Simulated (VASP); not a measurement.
# ZrHg (P4/mmm) in VASP: a series of runs

ZrHg is run at these levels: r2SCAN; tasks: single point.

Everything below comes from runs of VASP 6.6.1. Logs are shortened: lines on timing, memory, paths and dates and some standing lists are left out, and cuts for length are marked.

## (1) The cell of the first run

Symmetry: P4/mmm, No. 123, tetragonal system. Conventional cell: a = 3.147 Å, b = 3.147 Å, c = 4.170 Å, α = 90.00°, β = 90.00°, γ = 90.00°. Zr (site symmetry 4/mmm) has 8 Hg at 3.05 Å and 4 Zr at 3.15 Å within 4.0 Å. Within 4.0 Å of Hg (site symmetry 4/mmm) lie 8 Zr at 3.05 Å and 4 Hg at 3.15 Å.

## (2) Single point, r2SCAN

POSCAR

```
ZrHg
1.0
    3.1470000000      0.0000000000      0.0000000000
    0.0000000000      3.1470000000      0.0000000000
    0.0000000000      0.0000000000      4.1700000000
Zr Hg
1 1
Direct
    0.5000000000      0.5000000000      0.5000000000
    0.0000000000      0.0000000000      0.0000000000
```

INCAR.step1

```
SYSTEM = ZrHg
ALGO = Normal
EDIFF = 1E-4
ENCUT = 520
GGA = PE
ISMEAR = 0
LASPH = .True.
LCHARG = .False.
LREAL = .False.
LWAVE = .True.
NBANDS = 19
NELM = 60
PREC = Accurate
SIGMA = 0.1
```

INCAR.step2

```
SYSTEM = ZrHg
ALGO = Normal
EDIFF = 1E-7
ENCUT = 520
ISIF = 2
ISMEAR = 0
ISTART = 1
LASPH = .True.
LCHARG = .True.
LELF = .True.
LMIXTAU = .True.
LREAL = .False.
LVHAR = .True.
LWAVE = .False.
METAGGA = R2SCAN
NBANDS = 19
NELM = 60
PREC = Accurate
SIGMA = 0.1
```

KPOINTS

```
k-points
0
Gamma
  1 1 1
  0 0 0
```

Potentials or basis: VASP PAW PBE potentials, release 64 (Zr_sv, Hg).

Run with:

```console
cat potpaw_PBE.64/Zr_sv/POTCAR potpaw_PBE.64/Hg/POTCAR > POTCAR
cp INCAR.step1 INCAR
mpirun -np 1 vasp_gam > vasp.out
cp INCAR.step2 INCAR
mpirun -np 1 vasp_gam > vasp.out
```

OUTCAR:

```text
SYSTEM = ZrHg
   EDIFF = 1E-7
   ENCUT = 520
   ISIF = 2
   ISMEAR = 0
   ISTART = 1
   LASPH = .True.
   LREAL = .False.
   METAGGA = R2SCAN
   NELM = 60
   PREC = Accurate

 ion  position               nearest neighbor table
   1  0.500  0.500  0.500-   2 3.05   2 3.05   2 3.05   2 3.05   2 3.05   2 3.05   2 3.05   2 3.05

   2  0.000  0.000  0.000-   1 3.05   1 3.05   1 3.05   1 3.05   1 3.05   1 3.05   1 3.05   1 3.05

  LATTYP: Found a simple tetragonal cell.
 ALAT       =     3.1470000000
 C/A-ratio  =     1.3250714967

  Lattice vectors:

 A1 = (   3.1470000000,   0.0000000000,   0.0000000000)
 A2 = (   0.0000000000,   3.1470000000,   0.0000000000)
 A3 = (   0.0000000000,   0.0000000000,   4.1700000000)

Analysis of symmetry for initial positions (statically):
=====================================================================
 Subroutine PRICEL returns:
 Original cell was already a primitive cell.

 Routine SETGRP: Setting up the symmetry group for a
 simple tetragonal supercell.

 Subroutine GETGRP returns: Found 16 space group operations
 (whereof 16 operations were pure point group operations)
 out of a pool of 16 trial point group operations.

The static configuration has the point symmetry D_4h.

Analysis of symmetry for dynamics (positions and initial velocities):
=====================================================================
 Subroutine PRICEL returns:
 Original cell was already a primitive cell.

 Routine SETGRP: Setting up the symmetry group for a
 simple tetragonal supercell.

 Subroutine GETGRP returns: Found 16 space group operations
 (whereof 16 operations were pure point group operations)
 out of a pool of 16 trial point group operations.

The dynamic configuration has the point symmetry D_4h.

 Subroutine INISYM returns: Found 16 space group operations
 (whereof 16 operations are pure point group operations),
 and found     1 'primitive' translations

----------------------------------------------------------------------------------------

                                     Primitive cell

  volume of cell :      41.2980

  direct lattice vectors                    reciprocal lattice vectors
     3.147000000  0.000000000  0.000000000     0.317762949  0.000000000  0.000000000
     0.000000000  3.147000000  0.000000000     0.000000000  0.317762949  0.000000000
     0.000000000  0.000000000  4.170000000     0.000000000  0.000000000  0.239808153

  length of vectors
     3.147000000  3.147000000  4.170000000     0.317762949  0.317762949  0.239808153
[... 55 lines left out ...]
   ENCUT  =  520.0 eV  38.22 Ry    6.18 a.u.   5.85  5.85  7.75*2*pi/ulx,y,z
   NELM   =     60;   NELMIN=  2; NELMDL=  0     # of ELM steps
   EDIFF  = 0.1E-06   stopping-criterion for ELM
   LREAL  =      F    real-space projection
   EDIFFG = 0.1E-05   stopping-criterion for IOM
   NSW    =      0    number of steps for IOM
   IBRION =     -1    ionic relax: 0-MD 1-quasi-New 2-CG
   NFREE  =      0    steps in history (QN), initial steepest desc. (CG)
   ISIF   =      2    stress and relaxation
   ISYM   =      2    0-nonsym 1-usesym 2-fastsym
   POTIM  = 0.5000    time-step for ionic-motion
   TEBEG  =    0.0;   TEEND  =   0.0 temperature during run
   PSTRESS=    0.0 pullay stress
   NELECT =      24.0000    total number of electrons
   NUPDOWN=      -1.0000    fix difference up-down
   EMIN   =  10.00;   EMAX   =-10.00  energy-range for DOS
   EFERMI =   0.00;   METHOD = LEGACY
   ISMEAR =     0;   SIGMA  =   0.10  broadening in eV -4-tet -1-fermi 0-gaus
   EFERMI_NEDOS =   21; number of points for ismear=-14 and -15
   IALGO  =     38    algorithm
   IMIX   =      4    mixing-type and parameters
     AMIX     =   0.40;   BMIX     =  1.00
     AMIX_MAG =   1.60;   BMIX_MAG =  1.00
  volume/ion in A,a.u.               =      20.65       139.35
  Fermi-wavevector in a.u.,A,eV,Ry     =   1.366162  2.581671 25.393879  1.866397
  Thomas-Fermi vector in A             =   2.492326
   LORBIT       =      0    0 simple, 1 ext, 2 COOP (PROOUT), +10 PAW based schemes
   METAGGA = R2SCAN    functional components
   LHFCALC =     F    Hartree Fock is set to
   AEXX    =    0.0000 exact exchange contribution
   IVDW    =     0    specifies the selected vdW correction
   LEPSILON=     F    determine dielectric tensor
   LRPA    =     F    only Hartree local field effects (RPA)
 non-spin polarized calculation
 Gauss-broadening in eV      SIGMA  =   0.10
  energy-cutoff  :      520.00
  volume of cell :       41.30
 maximum number of plane-waves:       558
 NGX is ok and might be reduce to    24
   NGX = 11   NGY = 11   NGZ = 15

 number of electron      24.0000004 magnetization

 Free energy of the ion-electron system (eV)
  ---------------------------------------------------
  ext. energy  EPLUGINS =         0.00000000
  ---------------------------------------------------
  free energy    TOTEN  =       -75.95196789 eV

  energy without entropy =      -75.95196789  energy(sigma->0) =      -75.95196789

 E-fermi :   8.9118     XC(G=0): -12.1793

 val. band max:        8.4985672828   @ k =   0.0000   0.0000   0.0000
 cond. band min:       9.3249289313   @ k =   0.0000   0.0000   0.0000
 fundamental gap:      0.8263616485
 Fermi energy:         8.9117818128

 k-point     1 :       0.0000    0.0000    0.0000
  band No.  band energies     occupation
      1     -40.2575      2.00000
      2     -18.4368      2.00000
      3     -17.1494      2.00000
      4     -17.1494      2.00000
      5      -3.2892      2.00000
      6      -3.1267      2.00000
[... 11 lines left out ...]
     18      15.0746      0.00000
     19      16.4235      0.00000

------------------------ aborting loop because EDIFF is reached ----------------------------------------

  FORCE on cell =-STRESS in cart. coord.  units (eV):
  Direction    XX          YY          ZZ          XY          YZ          ZX
  --------------------------------------------------------------------------------------
  -------------------------------------------------------------------------------------
  Total       -5.4724398     -5.4724398      4.8967507      0.0000000     -0.0000000      0.0000000
  in kB     -212.3058850   -212.3058850    189.9717540      0.0000000     -0.0000000      0.0000000
  external PRESSURE =     -78.2133387 kB  Pullay stress =       0.0000000 kB

 VOLUME and BASIS-vectors are now :
 -----------------------------------------------------------------------------
  energy-cutoff  :      520.00
  volume of cell :       41.30
      direct lattice vectors                 reciprocal lattice vectors
     3.147000000  0.000000000  0.000000000     0.317762949  0.000000000  0.000000000
     0.000000000  3.147000000  0.000000000     0.000000000  0.317762949  0.000000000
     0.000000000  0.000000000  4.170000000     0.000000000  0.000000000  0.239808153

 POSITION                                       TOTAL-FORCE (eV/Angst)
 -----------------------------------------------------------------------------------
      1.57350      1.57350      2.08500         0.000000      0.000000      0.000000
      0.00000      0.00000      0.00000         0.000000      0.000000      0.000000
 -----------------------------------------------------------------------------------
    total drift:                                0.000000      0.000000     -0.000000

  FREE ENERGIE OF THE ION-ELECTRON SYSTEM (eV)
  ---------------------------------------------------
  free  energy   TOTEN  =       -75.9519678913 eV

  energy  without entropy=      -75.9519678870  energy(sigma->0) =      -75.95196789
```

Wall time 28 s (1 thread of Intel Xeon 8259CL, shared host); peak memory 0.15 GiB.

Results:

- Free energy: -75.9520 eV
- Pressure: -7.8 GPa

Levels at points of the mesh, in eV from the Fermi level:
```csv
k point,band 9,band 10,band 11,band 12,band 13,band 14,band 15,band 16
"(0.00, 0.00, 0.00)",-10.55,-10.33,-1.17,-0.41,0.41,3.88,3.88,5.82
```

Caveat: the k points lie up to 2.00 Å⁻¹ apart, too coarse for converged energies, forces and pressures; the PAW data sets were made with another functional, which shifts forces and pressure a little; spin-orbit coupling is left out, which moves the levels of the heavy elements.

## (3) Single point, r2SCAN

POSCAR is that of step 2.

INCAR.step1

```
  PREC = Accurate
  ENCUT = 520
  ISMEAR = 0
  SIGMA = 0.1
  LREAL = F
  LASPH = T
  NELM = 100
  NBANDS = 19
  GGA = PE
  ALGO = Normal
  EDIFF = 1E-4
  LWAVE = T
  LCHARG = F
```

INCAR.step2

```
  PREC = Accurate
  ENCUT = 520
  EDIFF = 1E-6
  ISMEAR = 0
  SIGMA = 0.1
  LREAL = F
  LASPH = T
  NELM = 100
  ALGO = Normal
  ISIF = 2
  LWAVE = F
  LCHARG = F
  METAGGA = R2SCAN
  LMIXTAU = T
  NBANDS = 19
  ISTART = 1
```

KPOINTS

```
Automatic mesh
0
Gamma
  2 2 2
```

Potentials or basis: VASP PAW PBE potentials, release 64 (Zr_sv, Hg).

Run with:

```console
cat potpaw_PBE.64/Zr_sv/POTCAR potpaw_PBE.64/Hg/POTCAR > POTCAR
cp INCAR.step1 INCAR
mpirun -np 1 vasp_std > vasp.out
cp INCAR.step2 INCAR
mpirun -np 1 vasp_std > vasp.out
```

Wall time 36 s (1 thread of Intel Xeon 8259CL, shared host); peak memory 0.16 GiB.

Results (log left out):

* Free energy: -72.9814 eV
* Pressure: -1.6 GPa
* Band gap on the k mesh: zero (bands 12 and 13 overlap by 1.00 eV)

Stress tensor (GPa, compression positive):
```
-6.20  0.00  0.00
 0.00 -6.20  0.00
 0.00  0.00  7.71
```

Levels at points of the mesh, in eV from the Fermi level:
```tsv
k point	band 8	band 9	band 10	band 11	band 12	band 13	band 14	band 15	band 16	band 17
(0.00, 0.00, 0.00)	-7.34	-7.34	-6.76	-0.52	-0.11	1.99	4.22	4.22	5.27	8.55
(0.50, 0.00, 0.00)	-7.28	-7.18	-3.67	-3.51	-0.89	-0.19	2.48	4.00	6.93	8.09
(0.50, 0.50, 0.00)	-7.89	-6.17	-2.73	0.81	0.81	2.41	2.41	2.56	5.29	6.56
(0.00, 0.00, 0.50)	-7.25	-6.74	-6.49	-4.35	-0.89	2.16	2.67	2.67	5.15	12.48
(0.50, 0.00, 0.50)	-7.32	-7.29	-4.18	-1.06	-0.09	0.08	3.34	4.05	4.25	6.02
(0.50, 0.50, 0.50)	-7.14	-6.16	-2.38	-1.74	-1.74	0.15	3.82	6.57	7.43	7.43
```

Caveat: the k points lie up to 1.00 Å⁻¹ apart, too coarse for converged energies and pressures of a metal; the PAW data sets were made with another functional, which shifts forces and pressure a little; spin-orbit coupling is left out, which moves the levels of the heavy elements.

## (4) Single point, r2SCAN

POSCAR is that of step 3.

INCAR.step1

```
ALGO     = Normal         # electronic algorithm
EDIFF    = 1E-4           # SCF threshold, eV
ENCUT    = 520            # plane-wave cutoff, eV
GGA      = PE             # functional
ISMEAR   = 0              # smearing method
LASPH    = T              # aspherical terms in the spheres
LCHARG   = F              # write CHGCAR
LREAL    = F              # projectors in reciprocal space
LWAVE    = T              # write WAVECAR
NBANDS   = 19             # bands
NELM     = 80             # most SCF steps
PREC     = Accurate       # precision mode
SIGMA    = 0.1            # smearing width, eV
```

INCAR.step2

```
ALGO     = Normal         # electronic algorithm
EDIFF    = 1E-7           # SCF threshold, eV
ENCUT    = 520            # plane-wave cutoff, eV
ISIF     = 2              # what is computed and relaxed
ISMEAR   = 0              # smearing method
ISTART   = 1            
LASPH    = T              # aspherical terms in the spheres
LCHARG   = F              # write CHGCAR
LMIXTAU  = T            
LREAL    = F              # projectors in reciprocal space
LWAVE    = F              # write WAVECAR
METAGGA  = R2SCAN         # meta-GGA
NBANDS   = 19             # bands
NELM     = 80             # most SCF steps
PREC     = Accurate       # precision mode
SIGMA    = 0.1            # smearing width, eV
```

KPOINTS

```
k-points
0
Gamma
  4 4 4
```

Run with:

```console
cat potpaw_PBE.64/Zr_sv/POTCAR potpaw_PBE.64/Hg/POTCAR > POTCAR
cp INCAR.step1 INCAR
mpirun -np 1 vasp_std > vasp.out
cp INCAR.step2 INCAR
mpirun -np 1 vasp_std > vasp.out
```

Run time: 58 s. Hardware: 1 thread of Intel Xeon 8259CL, shared host; peak memory 0.17 GiB.

It converged, with:

```
Free energy            : -72.5591 eV
Pressure               : 3.3 GPa
Band gap on the k mesh : zero (bands 12 and 13 overlap by 0.91 eV)
```

Stress tensor (GPa, compression positive):
```
-0.04  0.00  0.00
 0.00 -0.04  0.00
 0.00  0.00  9.96
```

Levels at points of the mesh, in eV from the Fermi level:
```
           k point  band 10  band 11  band 12  band 13  band 14  band 15
(0.00, 0.00, 0.00)    -7.35    -1.04    -0.61     1.47     3.41     3.41
(0.50, 0.00, 0.00)    -4.23    -4.06    -1.57    -0.70     1.83     3.18
(0.50, 0.50, 0.00)    -3.32     0.20     0.20     1.67     1.67     1.91
(0.00, 0.00, 0.50)    -6.80    -4.87    -1.40     1.45     1.90     1.90
(0.50, 0.00, 0.50)    -4.76    -1.61    -0.59    -0.44     2.67     3.29
(0.50, 0.50, 0.50)    -2.98    -2.44    -2.44    -0.32     3.04     5.82
```

Caveat: the k points lie up to 0.50 Å⁻¹ apart, too coarse for converged energies and pressures of a metal; the PAW data sets were made with another functional, which shifts forces and pressure a little; spin-orbit coupling is left out, which moves the levels of the heavy elements.

## (5) Overview

| k mesh | gap on the mesh (eV) | pressure (GPa) |
| --- | --- | --- |
| 1 × 1 × 1 | - | -7.8 |
| 2 × 2 × 2 | none | -1.6 |
| 4 × 4 × 4 | none | 3.3 |

Alike in all rows: task single point; level r2SCAN; potentials or basis VASP PAW PBE potentials, release 64 (Zr_sv, Hg); no spin polarisation; cell as given; cutoff (eV) 520; smearing gaussian 0.1 eV.

Caveats: all runs use coarse meshes; the PAW data sets were made with another functional, which shifts forces and pressure a little; spin-orbit coupling is left out, which moves the levels of the heavy elements.

Absolute energies hang on the potentials; compare differences alone.

The gap in the log of VASP goes by the Fermi energy; the results here count the filled bands.